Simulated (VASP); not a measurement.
# YSe (I4/mmm) in VASP: notebook

The runs below take YSe through single point, with PBEsol.

All numbers are computed with VASP 6.6.1; they aren't measurements. Logs are shortened: lines on timing, memory, paths and dates and some standing lists are left out, and cuts for length are marked.

**1. The cell of the first run**

The structure is tetragonal, space group I4/mmm (No. 139). Conventional cell: a = 4.066 Å, b = 4.066 Å, c = 6.210 Å, α = 90.00°, β = 90.00°, γ = 90.00°. Y (site symmetry 4/mmm) has 6 Se at 2.88 to 3.10 Å within 3.8 Å. Se (site symmetry 4/mmm) has 6 Y at 2.88 to 3.10 Å within 3.8 Å.

**2. Single point, PBEsol (strain +0.000 along x and y, +0.080 along z)**

INCAR

```
SYSTEM = YSe
PREC     = Accurate       ! precision mode
ENCUT    = 520            ! plane-wave cutoff, eV
EDIFF    = 1E-6           ! SCF threshold, eV
ISMEAR   = 0              ! smearing method
SIGMA    = 0.15           ! smearing width, eV
LREAL    = .FALSE.        ! projectors in reciprocal space
LASPH    = .TRUE.         ! aspherical terms in the spheres
NELM     = 100            ! most SCF steps
ALGO     = Normal         ! electronic algorithm
ISIF     = 2              ! what is computed and relaxed
LWAVE    = .FALSE.        ! write WAVECAR
LCHARG   = .FALSE.        ! write CHGCAR
GGA      = PS             ! functional
NBANDS   = 16             ! bands
```

KPOINTS

```
Automatic mesh
0
G
  14 14 14
  0 0 0
```

POSCAR

```
YSe
1.0
    0.0000000000      2.8750000000      3.1050000000
    2.8750000000      0.0000000000      3.1050000000
    2.8750000000      2.8750000000      0.0000000000
Y Se
1 1
Direct
    0.0000000000      0.0000000000      0.0000000000
    0.5000000000      0.5000000000      0.5000000000
```

Potentials or basis: VASP PAW PBE potentials, release 64 (Y_sv, Se).

The run is started by

```bash
$ cat potpaw_PBE.64/Y_sv/POTCAR potpaw_PBE.64/Se/POTCAR > POTCAR
$ mpirun -np 1 vasp_std > vasp.out
```

OUTCAR:

```text
SYSTEM = YSe
   PREC = Accurate
   ENCUT = 520
   EDIFF = 1E-6
   ISMEAR = 0
   LREAL = .FALSE.
   LASPH = .TRUE.
   NELM = 100
   ISIF = 2
   GGA = PS

 ion  position               nearest neighbor table
   1  0.000  0.000  0.000-   2 2.88   2 2.88   2 2.88   2 2.88   2 3.10   2 3.10
   2  0.500  0.500  0.500-   1 2.88   1 2.88   1 2.88   1 2.88   1 3.10   1 3.10

  LATTYP: Found a body centered tetragonal cell.
 ALAT       =     4.0658639918
 C/A-ratio  =     1.5273506474

  Lattice vectors:

 A1 = (  -2.8750000000,   0.0000000000,   3.1050000000)
 A2 = (   2.8750000000,   0.0000000000,   3.1050000000)
 A3 = (   0.0000000000,   2.8750000000,  -3.1050000000)

Analysis of symmetry for initial positions (statically):
=====================================================================
 Subroutine PRICEL returns:
 Original cell was already a primitive cell.

 Routine SETGRP: Setting up the symmetry group for a
 body centered tetragonal supercell.

 Subroutine GETGRP returns: Found 16 space group operations
 (whereof 16 operations were pure point group operations)
 out of a pool of 16 trial point group operations.

The static configuration has the point symmetry D_4h.

Analysis of symmetry for dynamics (positions and initial velocities):
=====================================================================
 Subroutine PRICEL returns:
 Original cell was already a primitive cell.

 Routine SETGRP: Setting up the symmetry group for a
 body centered tetragonal supercell.

 Subroutine GETGRP returns: Found 16 space group operations
 (whereof 16 operations were pure point group operations)
 out of a pool of 16 trial point group operations.

The dynamic configuration has the point symmetry D_4h.

 Subroutine INISYM returns: Found 16 space group operations
 (whereof 16 operations are pure point group operations),
 and found     1 'primitive' translations

----------------------------------------------------------------------------------------

                                     Primitive cell

  volume of cell :      51.3295

  direct lattice vectors                    reciprocal lattice vectors
     0.000000000  2.875000000  3.105000000    -0.173913043  0.173913043  0.161030596
     2.875000000  0.000000000  3.105000000     0.173913043 -0.173913043  0.161030596
     2.875000000  2.875000000  0.000000000     0.173913043  0.173913043 -0.161030596

  length of vectors
     4.231624983  4.231624983  4.065863992     0.293976778  0.293976778  0.293976778

  position of ions in fractional coordinates (direct lattice)
     0.000000000  0.000000000  0.000000000
     0.500000000  0.500000000  0.500000000

  ion indices of the primitive-cell ions
   primitive index   ion index
                 1           1
                 2           2

----------------------------------------------------------------------------------------

 KPOINTS: Automatic mesh

Automatic generation of k-mesh.
 Grid dimensions read from file:
 generate k-points for:   14   14   14

 Generating k-lattice:

  Cartesian coordinates                     Fractional coordinates (reciprocal lattice)
    -0.012422360  0.012422360  0.011502185     0.071428571 -0.000000000  0.000000000
     0.012422360 -0.012422360  0.011502185    -0.000000000  0.071428571  0.000000000
     0.012422360  0.012422360 -0.011502185     0.000000000  0.000000000  0.071428571

  Length of vectors
     0.020998341  0.020998341  0.020998341

  Shift w.r.t. Gamma in fractional coordinates (k-lattice)
     0.000000000  0.000000000  0.000000000

 Subroutine IBZKPT returns following result:
 ===========================================

 Found    244 irreducible k-points:

 Following reciprocal coordinates:
            Coordinates               Weight
  0.000000  0.000000  0.000000      1.000000
  0.071429  0.000000  0.000000      8.000000
  0.142857 -0.000000  0.000000      8.000000
  0.214286 -0.000000  0.000000      8.000000
  0.285714  0.000000  0.000000      8.000000
  0.357143  0.000000  0.000000      8.000000
[... 16 lines left out ...]
  0.214286  0.142857  0.000000      8.000000
  0.285714  0.142857  0.000000      8.000000
 [... further k-points ...]
   k-points           NKPTS =    244   k-points in BZ     NKDIM =    244   number of bands    NBANDS=     16
   number of dos      NEDOS =    301   number of ions     NIONS =      2
   total plane-waves  NPLWV =  30720
   dimension x,y,z NGX =    32 NGY =   32 NGZ =   30
   dimension x,y,z NGXF=    64 NGYF=   64 NGZF=   60
   ions per type =               1   1
   NGX,Y,Z   is equivalent  to a cutoff of  12.57, 12.57, 12.27 a.u.
   NGXF,Y,Z  is equivalent  to a cutoff of  25.14, 25.14, 24.53 a.u.
 SYSTEM =  YSe
   PREC   = accura    normal or accurate (medium, high low for compatibility)
   ISTART =      0    job   : 0-new  1-cont  2-samecut
   ICHARG =      2    charge: 1-file 2-atom 10-const
   ISPIN  =      1    spin polarized calculation?
   LNONCOLLINEAR =      F non collinear calculations
   LSORBIT =      F    spin-orbit coupling
   LASPH  =      T    aspherical Exc in radial PAW
   ENCUT  =  520.0 eV  38.22 Ry    6.18 a.u.   7.87  7.87  7.56*2*pi/ulx,y,z
   NELM   =    100;   NELMIN=  2; NELMDL= -5     # of ELM steps
   EDIFF  = 0.1E-05   stopping-criterion for ELM
   LREAL  =      F    real-space projection
   EDIFFG = 0.1E-04   stopping-criterion for IOM
   NSW    =      0    number of steps for IOM
   IBRION =     -1    ionic relax: 0-MD 1-quasi-New 2-CG
   NFREE  =      0    steps in history (QN), initial steepest desc. (CG)
   ISIF   =      2    stress and relaxation
   ISYM   =      2    0-nonsym 1-usesym 2-fastsym
   POTIM  = 0.5000    time-step for ionic-motion
   TEBEG  =    0.0;   TEEND  =   0.0 temperature during run
   PSTRESS=    0.0 pullay stress
   NELECT =      17.0000    total number of electrons
   NUPDOWN=      -1.0000    fix difference up-down
   EMIN   =  10.00;   EMAX   =-10.00  energy-range for DOS
   EFERMI =   0.00;   METHOD = LEGACY
   ISMEAR =     0;   SIGMA  =   0.15  broadening in eV -4-tet -1-fermi 0-gaus
   EFERMI_NEDOS =   21; number of points for ismear=-14 and -15
   IALGO  =     38    algorithm
   IMIX   =      4    mixing-type and parameters
     AMIX     =   0.40;   BMIX     =  1.00
     AMIX_MAG =   1.60;   BMIX_MAG =  1.00
  volume/ion in A,a.u.               =      25.66       173.19
  Fermi-wavevector in a.u.,A,eV,Ry     =   1.132666  2.140429 17.455367  1.282933
  Thomas-Fermi vector in A             =   2.269368
   LORBIT       =      0    0 simple, 1 ext, 2 COOP (PROOUT), +10 PAW based schemes
   GGA     = PS    functional components
   LHFCALC =     F    Hartree Fock is set to
   AEXX    =    0.0000 exact exchange contribution
   IVDW    =     0    specifies the selected vdW correction
   LEPSILON=     F    determine dielectric tensor
   LRPA    =     F    only Hartree local field effects (RPA)
 non-spin polarized calculation
 Gauss-broadening in eV      SIGMA  =   0.15
  energy-cutoff  :      520.00
  volume of cell :       51.33
 maximum number of plane-waves:      1420
   NGX = 15   NGY = 15   NGZ = 15

 number of electron      16.9999999 magnetization

 Free energy of the ion-electron system (eV)
  ---------------------------------------------------
  ext. energy  EPLUGINS =         0.00000000
  ---------------------------------------------------
  free energy    TOTEN  =       -14.19602501 eV

  energy without entropy =      -14.18131507  energy(sigma->0) =      -14.18867004

 E-fermi :   5.2813     XC(G=0):  -9.9727

 val. band max:        5.2684575666   @ k =   0.1429  -0.0000   0.0714
 cond. band min:       5.2865286167   @ k =   0.2143  -0.0000   0.0000
 fundamental gap:      0.0180710501
 Fermi energy:         5.2813262102

 k-point     1 :       0.0000    0.0000    0.0000
  band No.  band energies     occupation
      1     -38.5108      2.00000
      2     -18.4967      2.00000
      3     -18.4789      2.00000
      4     -18.4789      2.00000
      5      -9.5961      2.00000
      6       2.2246      2.00000
[... 8 lines left out ...]
     15      11.3757      0.00000
     16      16.2601      0.00000

 k-point     2 :       0.0714    0.0000    0.0000
  band No.  band energies     occupation
      1     -38.5103      2.00000
      2     -18.5008      2.00000
      3     -18.4865      2.00000
      4     -18.4789      2.00000
      5      -9.5570      2.00000
      6       1.9335      2.00000
[... 8 lines left out ...]
     15      11.5614      0.00000
     16      15.3409      0.00000

 k-point     3 :       0.1429   -0.0000    0.0000
  band No.  band energies     occupation
      1     -38.5088      2.00000
      2     -18.5241      2.00000
      3     -18.4959      2.00000
      4     -18.4791      2.00000
      5      -9.4456      2.00000
      6       1.2219      2.00000
[... 8 lines left out ...]
     15      12.0102      0.00000
     16      14.2668      0.00000

 k-point     4 :       0.2143   -0.0000    0.0000
  band No.  band energies     occupation
      1     -38.5067      2.00000
      2     -18.5646      2.00000
      3     -18.5019      2.00000
      4     -18.4793      2.00000
      5      -9.2795      2.00000
      6       0.4518      2.00000
[... 8 lines left out ...]
     15      12.1406      0.00000
     16      13.7122      0.00000
[... 324 lines left out ...]
 k-point    22 :       0.1429    0.1429    0.0000
  band No.  band energies     occupation
      1     -38.5087      2.00000
      2     -18.5252      2.00000
      3     -18.4871      2.00000
      4     -18.4871      2.00000
      5      -9.4662      2.00000
      6       0.9143      2.00000
[... 8 lines left out ...]
     15      12.1849      0.00000
     16      13.7493      0.00000

 k-point    23 :       0.2143    0.1429    0.0000
  band No.  band energies     occupation
      1     -38.5074      2.00000
      2     -18.5439      2.00000
      3     -18.4940      2.00000
      4     -18.4904      2.00000
      5      -9.3790      2.00000
      6       0.5150      2.00000
[... 8 lines left out ...]
     15      12.5064      0.00000
     16      12.7793      0.00000

 k-point    24 :       0.2857    0.1429    0.0000
  band No.  band energies     occupation
      1     -38.5055      2.00000
      2     -18.5728      2.00000
      3     -18.5045      2.00000
      4     -18.4924      2.00000
      5      -9.2425      2.00000
      6       0.1032      2.00000
[... 8 lines left out ...]
     15      11.4713      0.00000
     16      13.0446      0.00000

 [... further k-points ...]
[... 5 lines left out ...]
  --------------------------------------------------------------------------------------
  -------------------------------------------------------------------------------------
  Total       -1.2553223     -1.2553223     -3.4649937      0.0000000      0.0000000      0.0000000
  in kB      -39.1830772    -39.1830772   -108.1547841      0.0000000      0.0000000      0.0000000
  external PRESSURE =     -62.1736462 kB  Pullay stress =       0.0000000 kB

 VOLUME and BASIS-vectors are now :
 -----------------------------------------------------------------------------
  energy-cutoff  :      520.00
  volume of cell :       51.33
      direct lattice vectors                 reciprocal lattice vectors
     0.000000000  2.875000000  3.105000000    -0.173913043  0.173913043  0.161030596
     2.875000000  0.000000000  3.105000000     0.173913043 -0.173913043  0.161030596
     2.875000000  2.875000000  0.000000000     0.173913043  0.173913043 -0.161030596

 POSITION                                       TOTAL-FORCE (eV/Angst)
 -----------------------------------------------------------------------------------
      0.00000      0.00000      0.00000        -0.000000      0.000000      0.000000
      2.87500      2.87500      3.10500         0.000000     -0.000000     -0.000000
 -----------------------------------------------------------------------------------
    total drift:                                0.000000     -0.000000     -0.000000

  FREE ENERGIE OF THE ION-ELECTRON SYSTEM (eV)
  ---------------------------------------------------
  free  energy   TOTEN  =       -14.1960250134 eV

  energy  without entropy=      -14.1813150656  energy(sigma->0) =      -14.18867004
```

Run time: 2.5 min. Hardware: 1 thread of Intel Xeon Platinum 8259CL at 2.50GHz (Skylake/Cascade Lake), shared host; peak memory 0.38 GiB.

Results:

| Property | Result |
| --- | --- |
| Free energy | -14.1960 eV |
| Pressure | -6.2 GPa |
| Band gap on the k mesh | zero (an odd number of electrons rules out a gap without spin polarisation) |

Caveat: the cell differs from its parent crystal (strain +0.000 along x and y, +0.080 along z); the cell stands under tension; the PAW data sets were made with another functional, which shifts forces and pressure a little.

**3. Single point, PBEsol (strain +0.040 along x and y, +0.000 along z)**

INCAR

```
ALGO = Normal ; EDIFF = 1E-6
ENCUT = 520 ; GGA = PS
ISIF = 2 ; ISMEAR = 0
LASPH = T ; LCHARG = F
LREAL = F ; LWAVE = F
NBANDS = 16 ; NELM = 100
PREC = Accurate ; SIGMA = 0.15
```

KPOINTS

```
k-points
0
Gamma
  14 14 14
```

POSCAR

```
YSe
1.0
    0.0000000000      2.9900000000      2.8750000000
    2.9900000000      0.0000000000      2.8750000000
    2.9900000000      2.9900000000      0.0000000000
Y Se
1 1
Direct
    0.0000000000      0.0000000000      0.0000000000
    0.5000000000      0.5000000000      0.5000000000
```

Potentials or basis: VASP PAW PBE potentials, release 64 (Y_sv, Se).

The run is started by

```bash
$ cat potpaw_PBE.64/Y_sv/POTCAR potpaw_PBE.64/Se/POTCAR > POTCAR
$ mpirun -np 1 vasp_std > vasp.out
```

Wall time 2.5 min (1 thread of Intel Xeon Platinum 8259CL at 2.50GHz (Skylake/Cascade Lake), shared host); peak memory 0.37 GiB.

The run converged. Its results:

```yaml
Free_energy: -14.2356 eV
Pressure: -7.1 GPa
Band_gap_on_the_k_mesh: zero (an odd number of electrons rules out a gap without spin polarisation)
```

Stress tensor (GPa, compression positive):
```
-8.74  0.00  0.00
 0.00 -8.74  0.00
 0.00  0.00 -3.92
```

Levels at points of the mesh, in eV from the Fermi level:
| k point | band 7 | band 8 | band 9 | band 10 | band 11 | band 12 |
| --- | --- | --- | --- | --- | --- | --- |
| (0.00, 0.00, 0.00) | -3.03 | -2.98 | -0.26 | -0.26 | -0.06 | 0.04 |
| (0.50, 0.00, 0.00) | -4.66 | -4.64 | 1.50 | 1.96 | 2.10 | 2.11 |
| (0.50, 0.50, 0.00) | -3.94 | -3.94 | -1.93 | 1.57 | 1.89 | 2.79 |
| (0.50, 0.00, 0.50) | -3.80 | -3.78 | -1.92 | 1.39 | 2.04 | 2.72 |

Caveat: the cell differs from its parent crystal (strain +0.040 along x and y, +0.000 along z); the cell stands under tension; the PAW data sets were made with another functional, which shifts forces and pressure a little.
